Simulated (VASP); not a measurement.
Write the native input for VASP 6.6.1 that does the following.

| Quantity | Value |
| --- | --- |
| Task | single point |
| Functional | PBE |
| Potentials or basis | VASP PAW PBE potentials, release 64 (Rb_sv, B, H) |
| Cutoff | 520 eV |
| k mesh | 4 × 4 × 4 |
| Occupations | gaussian, width 0.1 eV |
| Spin | no spin polarisation |
| Dipole correction | no |
| Further INCAR settings | ALGO = Normal; EDIFF = 1e-06; NBANDS = 17 |

The structure of RbBH4 lies in POSCAR:

```
RbBH4
1.0
    0.0000000000      3.4532402200      3.4532402200
    3.4532402200      0.0000000000      3.4532402200
    3.4532402200      3.4532402200      0.0000000000
Rb B H
1 1 4
Direct
    0.0000000000      0.0000000000      0.0000000000
    0.5000000000      0.5000000000      0.5000000000
    0.6024152000      0.6024152000      0.6024152000
    0.1927544000      0.6024152000      0.6024152000
    0.6024152000      0.6024152000      0.1927544000
    0.6024152000      0.1927544000      0.6024152000
```

The cell comes from a database or a generator and needn't be the stable form of this composition.

These files were run (other wordings do the same):

INCAR

```
  PREC = Accurate
  ENCUT = 520
  EDIFF = 1E-6
  ISMEAR = 0
  SIGMA = 0.1
  LREAL = False
  LASPH = True
  NELM = 100
  ALGO = Normal
  ISIF = 2
  LWAVE = False
  LCHARG = False
  GGA = PE
  NBANDS = 17
```

KPOINTS

```
Automatic mesh
0
Gamma
  4 4 4
```

Potentials or basis: VASP PAW PBE potentials, release 64 (Rb_sv, B, H).

The run is started by

```bash
$ cat potpaw_PBE.64/Rb_sv/POTCAR potpaw_PBE.64/B/POTCAR potpaw_PBE.64/H/POTCAR > POTCAR
$ mpirun -np 1 vasp_std > vasp.out
```

It gave:

- Pressure: 0.9 GPa
- Largest force: 0.090 eV/Å
- Band gap on the k mesh: 6.07 eV, indirect (least direct gap 6.18 eV)

Run time: 25 s on 1 thread of Intel(R) Xeon(R) Platinum 8488C (Sapphire Rapids), on a shared host, peak memory 0.2 GiB.
